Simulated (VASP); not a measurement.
# Ba3Ta2ZnO9 (P-3m1) in VASP: notebook

The runs below take Ba3Ta2ZnO9 through electric field gradients, with PBE, r2SCAN.

Everything below comes from runs of VASP 6.6.1. Logs are shortened: lines on timing, memory, paths and dates and some standing lists are left out, and cuts for length are marked.

## 1. Starting point

Symmetry: P-3m1, No. 164, trigonal system. The conventional cell has a = 5.852 Å, b = 5.852 Å, c = 7.185 Å, α = 90.00°, β = 90.00°, γ = 120.00°. Ba (site symmetry 3m) is surrounded by 12 O at 2.93 to 2.96 Å. Around Ba (site symmetry -3m) lie 12 O at 2.91 to 2.93 Å. Around Ta (site symmetry 3m) lie 6 O at 1.94 to 2.11 Å. Zn (site symmetry -3m) is surrounded by 6 O at 2.17 Å. Around O (site symmetry m) lie 1 Ta at 1.94 Å and 1 Zn at 2.17 Å. O (site symmetry 2/m) has 2 Ta at 2.11 Å as nearest neighbours.

The cell comes from a database or a generator and needn't be the stable form of this composition.

## 2. Electric field gradients, PBE

Input file INCAR:

```
PREC     = Accurate       # precision mode
ENCUT    = 520            # plane-wave cutoff, eV
EDIFF    = 1E-8           # SCF threshold, eV
ISMEAR   = -1             # smearing method
SIGMA    = 0.02           # smearing width, eV
LREAL    = Auto         
LASPH    = True           # aspherical terms in the spheres
NELM     = 100            # most SCF steps
ALGO     = Fast           # electronic algorithm
ISIF     = 2              # what is computed and relaxed
LWAVE    = False          # write WAVECAR
LCHARG   = False          # write CHGCAR
GGA      = PE             # functional
LEFG     = True         
NBANDS   = 72             # bands
```

Input file KPOINTS:

```
Automatic mesh
0
Gamma
  5 5 3
```

Input file POSCAR:

```
Ba3Ta2ZnO9
1.0
    5.8522001143      0.0000000000      0.0000000000
   -2.9261000571      5.0681539670      0.0000000000
    0.0000000000      0.0000000000      7.1850290000
Ba Ta Zn O
3 2 1 9
Direct
    0.3333333333      0.6666666667      0.6622250000
    0.6666666667      0.3333333333      0.3377750000
    0.0000000000      0.0000000000      0.0000000000
    0.3333333333      0.6666666667      0.1750200000
    0.6666666667      0.3333333333      0.8249800000
    0.0000000000      0.0000000000      0.5000000000
    0.1727790000      0.8272210000      0.3228510000
    0.8272210000      0.1727790000      0.6771490000
    0.1727790000      0.3455580000      0.3228510000
    0.8272210000      0.6544420000      0.6771490000
    0.6544420000      0.8272210000      0.3228510000
    0.3455580000      0.1727790000      0.6771490000
    0.5000000000      0.0000000000      0.0000000000
    0.0000000000      0.5000000000      0.0000000000
    0.5000000000      0.5000000000      0.0000000000
```

Potentials or basis: VASP PAW PBE potentials, release 64 (Ba_sv, Ta_pv, Zn, O).

The run is started by

```sh
cat potpaw_PBE.64/Ba_sv/POTCAR potpaw_PBE.64/Ta_pv/POTCAR potpaw_PBE.64/Zn/POTCAR potpaw_PBE.64/O/POTCAR > POTCAR
mpirun -np 1 vasp_std > vasp.out
```

OUTCAR:

```text
PREC = Accurate
   ENCUT = 520
   EDIFF = 1E-8
   ISMEAR = -1
   LREAL = Auto
   LASPH = True
   NELM = 100
   ISIF = 2
   GGA = PE

 ion  position               nearest neighbor table
   1  0.333  0.667  0.662-  12 2.93  10 2.93   8 2.93   8 2.93  12 2.93  10 2.93   7 2.93   9 2.93
                            11 2.93  13 2.96  14 2.96  15 2.96   4 3.50   6 3.57   6 3.57   6 3.57
   2  0.667  0.333  0.338-  11 2.93   9 2.93   7 2.93   7 2.93  11 2.93   9 2.93   8 2.93  10 2.93
                            12 2.93  13 2.96  14 2.96  15 2.96   5 3.50   6 3.57   6 3.57   6 3.57
   3  0.000  0.000  0.000-   7 2.91   8 2.91   9 2.91  10 2.91  11 2.91  12 2.91  14 2.93  14 2.93
                            13 2.93  13 2.93  15 2.93  15 2.93   6 3.59   6 3.59   4 3.61   5 3.61
   4  0.333  0.667  0.175-   7 1.94   9 1.94  11 1.94  13 2.11  14 2.11  15 2.11   1 3.50   2 3.58
                             2 3.58   2 3.58   3 3.61   3 3.61   3 3.61   1 3.68
   5  0.667  0.333  0.825-   8 1.94  10 1.94  12 1.94  13 2.11  14 2.11  15 2.11   2 3.50   1 3.58
                             1 3.58   1 3.58   3 3.61   3 3.61   3 3.61   2 3.68
   6  0.000  0.000  0.500-   7 2.17   8 2.17   9 2.17  10 2.17  11 2.17  12 2.17   1 3.57   2 3.57
                             1 3.57   2 3.57   2 3.57   1 3.57   3 3.59   3 3.59
   7  0.173  0.827  0.323-   4 1.94   6 2.17   3 2.91   2 2.93   2 2.93   1 2.93
   8  0.827  0.173  0.677-   5 1.94   6 2.17   3 2.91   1 2.93   1 2.93   2 2.93
   9  0.173  0.346  0.323-   4 1.94   6 2.17   3 2.91   2 2.93   2 2.93   1 2.93
  10  0.827  0.654  0.677-   5 1.94   6 2.17   3 2.91   1 2.93   1 2.93   2 2.93
  11  0.654  0.827  0.323-   4 1.94   6 2.17   3 2.91   2 2.93   2 2.93   1 2.93
  12  0.346  0.173  0.677-   5 1.94   6 2.17   3 2.91   1 2.93   1 2.93   2 2.93
  13  0.500  0.000  0.000-   4 2.11   5 2.11   3 2.93   3 2.93   1 2.96   2 2.96
  14  0.000  0.500  0.000-   4 2.11   5 2.11   3 2.93   3 2.93   1 2.96   2 2.96
  15  0.500  0.500  0.000-   4 2.11   5 2.11   3 2.93   3 2.93   1 2.96   2 2.96

  LATTYP: Found a hexagonal cell.
 ALAT       =     5.8522001143
 C/A-ratio  =     1.2277483442

  Lattice vectors:

 A1 = (   5.8522001143,   0.0000000000,   0.0000000000)
 A2 = (  -2.9261000571,   5.0681539670,   0.0000000000)
 A3 = (   0.0000000000,   0.0000000000,   7.1850290000)

Analysis of symmetry for initial positions (statically):
=====================================================================
 Subroutine PRICEL returns:
 Original cell was already a primitive cell.

 Routine SETGRP: Setting up the symmetry group for a
 hexagonal supercell.

 Subroutine GETGRP returns: Found 12 space group operations
 (whereof 12 operations were pure point group operations)
 out of a pool of 24 trial point group operations.

The static configuration has the point symmetry D_3d.

Analysis of symmetry for dynamics (positions and initial velocities):
=====================================================================
 Subroutine PRICEL returns:
 Original cell was already a primitive cell.

 Routine SETGRP: Setting up the symmetry group for a
 hexagonal supercell.

 Subroutine GETGRP returns: Found 12 space group operations
 (whereof 12 operations were pure point group operations)
 out of a pool of 24 trial point group operations.

The dynamic configuration has the point symmetry D_3d.

 Subroutine INISYM returns: Found 12 space group operations
 (whereof 12 operations are pure point group operations),
 and found     1 'primitive' translations

----------------------------------------------------------------------------------------

                                     Primitive cell

  volume of cell :     213.1069

  direct lattice vectors                    reciprocal lattice vectors
     5.852200114  0.000000000  0.000000000     0.170875907  0.098655251  0.000000000
    -2.926100057  5.068153967  0.000000000     0.000000000  0.197310501  0.000000000
     0.000000000  0.000000000  7.185029000     0.000000000  0.000000000  0.139178283

  length of vectors
     5.852200114  5.852200114  7.185029000     0.197310501  0.197310501  0.139178283

  position of ions in fractional coordinates (direct lattice)
     0.333333333  0.666666667  0.662225000
     0.666666667  0.333333333  0.337775000
     0.000000000  0.000000000  0.000000000
     0.333333333  0.666666667  0.175020000
     0.666666667  0.333333333  0.824980000
     0.000000000  0.000000000  0.500000000
     0.172779000  0.827221000  0.322851000
     0.827221000  0.172779000  0.677149000
     0.172779000  0.345558000  0.322851000
     0.827221000  0.654442000  0.677149000
     0.654442000  0.827221000  0.322851000
     0.345558000  0.172779000  0.677149000
     0.500000000  0.000000000  0.000000000
     0.000000000  0.500000000  0.000000000
     0.500000000  0.500000000  0.000000000

  ion indices of the primitive-cell ions
   primitive index   ion index
                 1           1
                 2           2
[... 103 lines left out ...]
 non-spin polarized calculation
 RMM-DIIS sequential band-by-band and
  energy-cutoff  :      520.00
  volume of cell :      213.11
 maximum number of plane-waves:      5761
 NGX is ok and might be reduce to    48
   NGX = 21   NGY = 21   NGZ = 27

 number of electron     117.9999993 magnetization

 Free energy of the ion-electron system (eV)
  ---------------------------------------------------
  ext. energy  EPLUGINS =         0.00000000
  ---------------------------------------------------
  free energy    TOTEN  =      -117.07571941 eV

  energy without entropy =     -117.07571941  energy(sigma->0) =     -117.07571941

 E-fermi :   2.6094     XC(G=0): -10.8675

 val. band max:        2.1585494537   @ k =   0.0000   0.2000   0.3333
 cond. band min:       5.5648233402   @ k =   0.0000   0.0000   0.0000
 fundamental gap:      3.4062738864
 Fermi energy:         2.6093760824

 k-point     1 :       0.0000    0.0000    0.0000
  band No.  band energies     occupation
      1     -31.7283      2.00000
      2     -31.7163      2.00000
      3     -31.7163      2.00000
      4     -31.7053      2.00000
      5     -31.6962      2.00000
      6     -31.6962      2.00000
[... 877 lines left out ...]
     70       9.5539      0.00000
     71       9.6534      0.00000
 [bands above 71 left out]

------------------------ aborting loop because EDIFF is reached ----------------------------------------

  FORCE on cell =-STRESS in cart. coord.  units (eV):
  Direction    XX          YY          ZZ          XY          YZ          ZX
  --------------------------------------------------------------------------------------
  -------------------------------------------------------------------------------------
  Total       -0.0735392     -0.0735392      0.3890336     -0.0000000     -0.0000000      0.0000000
  in kB       -0.5528813     -0.5528813      2.9248269     -0.0000000     -0.0000000      0.0000000
  external PRESSURE =       0.6063548 kB  Pullay stress =       0.0000000 kB

 VOLUME and BASIS-vectors are now :
 -----------------------------------------------------------------------------
  energy-cutoff  :      520.00
  volume of cell :      213.11
      direct lattice vectors                 reciprocal lattice vectors
     5.852200114  0.000000000  0.000000000     0.170875907  0.098655251  0.000000000
    -2.926100057  5.068153967  0.000000000     0.000000000  0.197310501  0.000000000
     0.000000000  0.000000000  7.185029000     0.000000000  0.000000000  0.139178283

 POSITION                                       TOTAL-FORCE (eV/Angst)
 -----------------------------------------------------------------------------------
     -0.00000      3.37877      4.75811        -0.000000     -0.000000     -0.007474
      2.92610      1.68938      2.42692        -0.000000     -0.000000      0.007474
      0.00000      0.00000      0.00000        -0.000000     -0.000000      0.000000
     -0.00000      3.37877      1.25752        -0.000000     -0.000000     -0.036009
      2.92610      1.68938      5.92751        -0.000000     -0.000000      0.036009
      0.00000      0.00000      3.59251        -0.000000     -0.000000      0.000000
     -1.40939      4.19248      2.31969         0.007952     -0.004591     -0.003225
      4.33549      0.87567      4.86534        -0.007952      0.004591      0.003225
      0.00000      1.75134      2.31969         0.000000      0.009183     -0.003225
      2.92610      3.31681      4.86534        -0.000000     -0.009183      0.003225
      1.40939      4.19248      2.31969        -0.007952     -0.004591     -0.003225
      1.51671      0.87567      4.86534         0.007952      0.004591      0.003225
      2.92610      0.00000      0.00000        -0.000000     -0.000000      0.000000
     -1.46305      2.53408      0.00000        -0.000000     -0.000000      0.000000
      1.46305      2.53408      0.00000        -0.000000     -0.000000      0.000000
 -----------------------------------------------------------------------------------
    total drift:                                0.000000      0.000000      0.000000

  FREE ENERGIE OF THE ION-ELECTRON SYSTEM (eV)
  ---------------------------------------------------
  free  energy   TOTEN  =      -117.0757194060 eV

  energy  without entropy=     -117.0757194059  energy(sigma->0) =     -117.07571941

 Electric field gradients (V/A^2)
---------------------------------------------------------------------
 ion       V_xx      V_yy      V_zz      V_xy      V_xz      V_yz
---------------------------------------------------------------------
   1      -3.439    -3.439     6.878    -0.001    -0.000     0.000
   2      -3.439    -3.439     6.878    -0.001    -0.000     0.000
   3       5.517     5.516   -11.034    -0.001    -0.000     0.000
   4     -13.565   -13.564    27.129     0.001    -0.000     0.000
   5     -13.565   -13.564    27.129     0.001    -0.000     0.000
   6       1.766     1.773    -3.539     0.007     0.000    -0.000
   7       1.873    -6.354     4.481    -7.125   -13.215     7.630
   8       1.873    -6.354     4.481    -7.125   -13.215     7.630
   9     -10.470     5.989     4.481     0.001    -0.000   -15.260
  10     -10.470     5.989     4.481     0.001    -0.000   -15.260
  11       1.873    -6.354     4.481     7.128    13.215     7.630
  12       1.873    -6.354     4.481     7.128    13.215     7.630
  13     -12.742    18.498    -5.756     0.002     0.000   -13.065
  14      10.686    -4.930    -5.756    13.528    11.315     6.533
  15      10.687    -4.932    -5.755   -13.526   -11.315     6.533
---------------------------------------------------------------------

 Electric field gradients after diagonalization (V/A^2)
 (convention: |V_zz| > |V_xx| > |V_yy|)
----------------------------------------------------------------------
 ion       V_xx      V_yy      V_zz     asymmetry (V_yy - V_xx)/ V_zz
----------------------------------------------------------------------
   1      -3.440    -3.438     6.878       0.000
   2      -3.440    -3.438     6.878       0.000
   3       5.518     5.516   -11.034       0.000
   4     -13.565   -13.564    27.129       0.000
   5     -13.565   -13.564    27.129       0.000
   6       1.777     1.762    -3.539       0.004
   7     -10.468   -10.044    20.512       0.021
   8     -10.468   -10.044    20.512       0.021
   9     -10.470   -10.043    20.513       0.021
  10     -10.470   -10.043    20.513       0.021
  11     -10.470   -10.043    20.513       0.021
  12     -10.470   -10.043    20.513       0.021
  13     -12.742   -11.455    24.197       0.053
  14     -12.742   -11.455    24.197       0.053
  15     -12.741   -11.455    24.195       0.053
----------------------------------------------------------------------

           NMR quadrupolar parameters

 Cq : quadrupolar parameter    Cq=e*Q*V_zz/h
 eta: asymmetry parameters     (V_yy - V_xx)/ V_zz
 Q  : nuclear electric quadrupole moment in mb (millibarn)
----------------------------------------------------------------------
 ion       Cq(MHz)       eta       Q (mb)
----------------------------------------------------------------------
   1       0.017       0.000       1.000
   2       0.017       0.000       1.000
   3      -0.027       0.000       1.000
   4       0.066       0.000       1.000
   5       0.066       0.000       1.000
   6      -0.009       0.004       1.000
   7       0.050       0.021       1.000
   8       0.050       0.021       1.000
   9       0.050       0.021       1.000
  10       0.050       0.021       1.000
  11       0.050       0.021       1.000
  12       0.050       0.021       1.000
  13       0.059       0.053       1.000
  14       0.059       0.053       1.000
  15       0.059       0.053       1.000
----------------------------------------------------------------------
```

Wall time 5.4 min (1 thread of Intel Xeon 6975P-C (Granite Rapids), shared host); peak memory 0.43 GiB.

Results:

```yaml
Free_energy: -117.0757 eV
Pressure: 0.1 GPa
Largest_force: 0.036 eV/Å
Band_gap_on_the_k_mesh: 3.41 eV, indirect (least direct gap 3.57 eV)
```

Forces on the atoms (eV/Å):
```
Ba   0.000  0.000 -0.007
Ba   0.000  0.000  0.007
Ba   0.000  0.000  0.000
Ta   0.000  0.000 -0.036
Ta   0.000  0.000  0.036
Zn   0.000  0.000  0.000
O    0.008 -0.005 -0.003
O   -0.008  0.005  0.003
O    0.000  0.009 -0.003
O    0.000 -0.009  0.003
O   -0.008 -0.005 -0.003
O    0.008  0.005  0.003
O    0.000  0.000  0.000
O    0.000  0.000  0.000
O    0.000  0.000  0.000
```

Electric field gradients, principal values (V/Å²):
| atom | Vxx | Vyy | Vzz |
| --- | --- | --- | --- |
| 1 Ba | -3.438 | -3.440 | 6.878 |
| 2 Ba | -3.438 | -3.440 | 6.878 |
| 3 Ba | 5.516 | 5.518 | -11.034 |
| 4 Ta | -13.564 | -13.565 | 27.129 |
| 5 Ta | -13.564 | -13.565 | 27.129 |
| 6 Zn | 1.762 | 1.777 | -3.539 |
| 7 O | -10.044 | -10.468 | 20.512 |
| 8 O | -10.044 | -10.468 | 20.512 |
| 9 O | -10.043 | -10.470 | 20.513 |
| 10 O | -10.043 | -10.470 | 20.513 |
| 11 O | -10.043 | -10.470 | 20.513 |
| 12 O | -10.043 | -10.470 | 20.513 |
| 13 O | -11.455 | -12.742 | 24.197 |
| 14 O | -11.455 | -12.742 | 24.197 |
| 15 O | -11.455 | -12.741 | 24.195 |

Caveat: spin-orbit coupling is left out, which moves the levels of the heavy elements; an odd mesh through Γ misses points on the zone boundary, where band edges often lie. Expect the measured gap to be larger: semilocal functionals such as PBE lack the derivative discontinuity.

(Continued in part 2 of 2.)
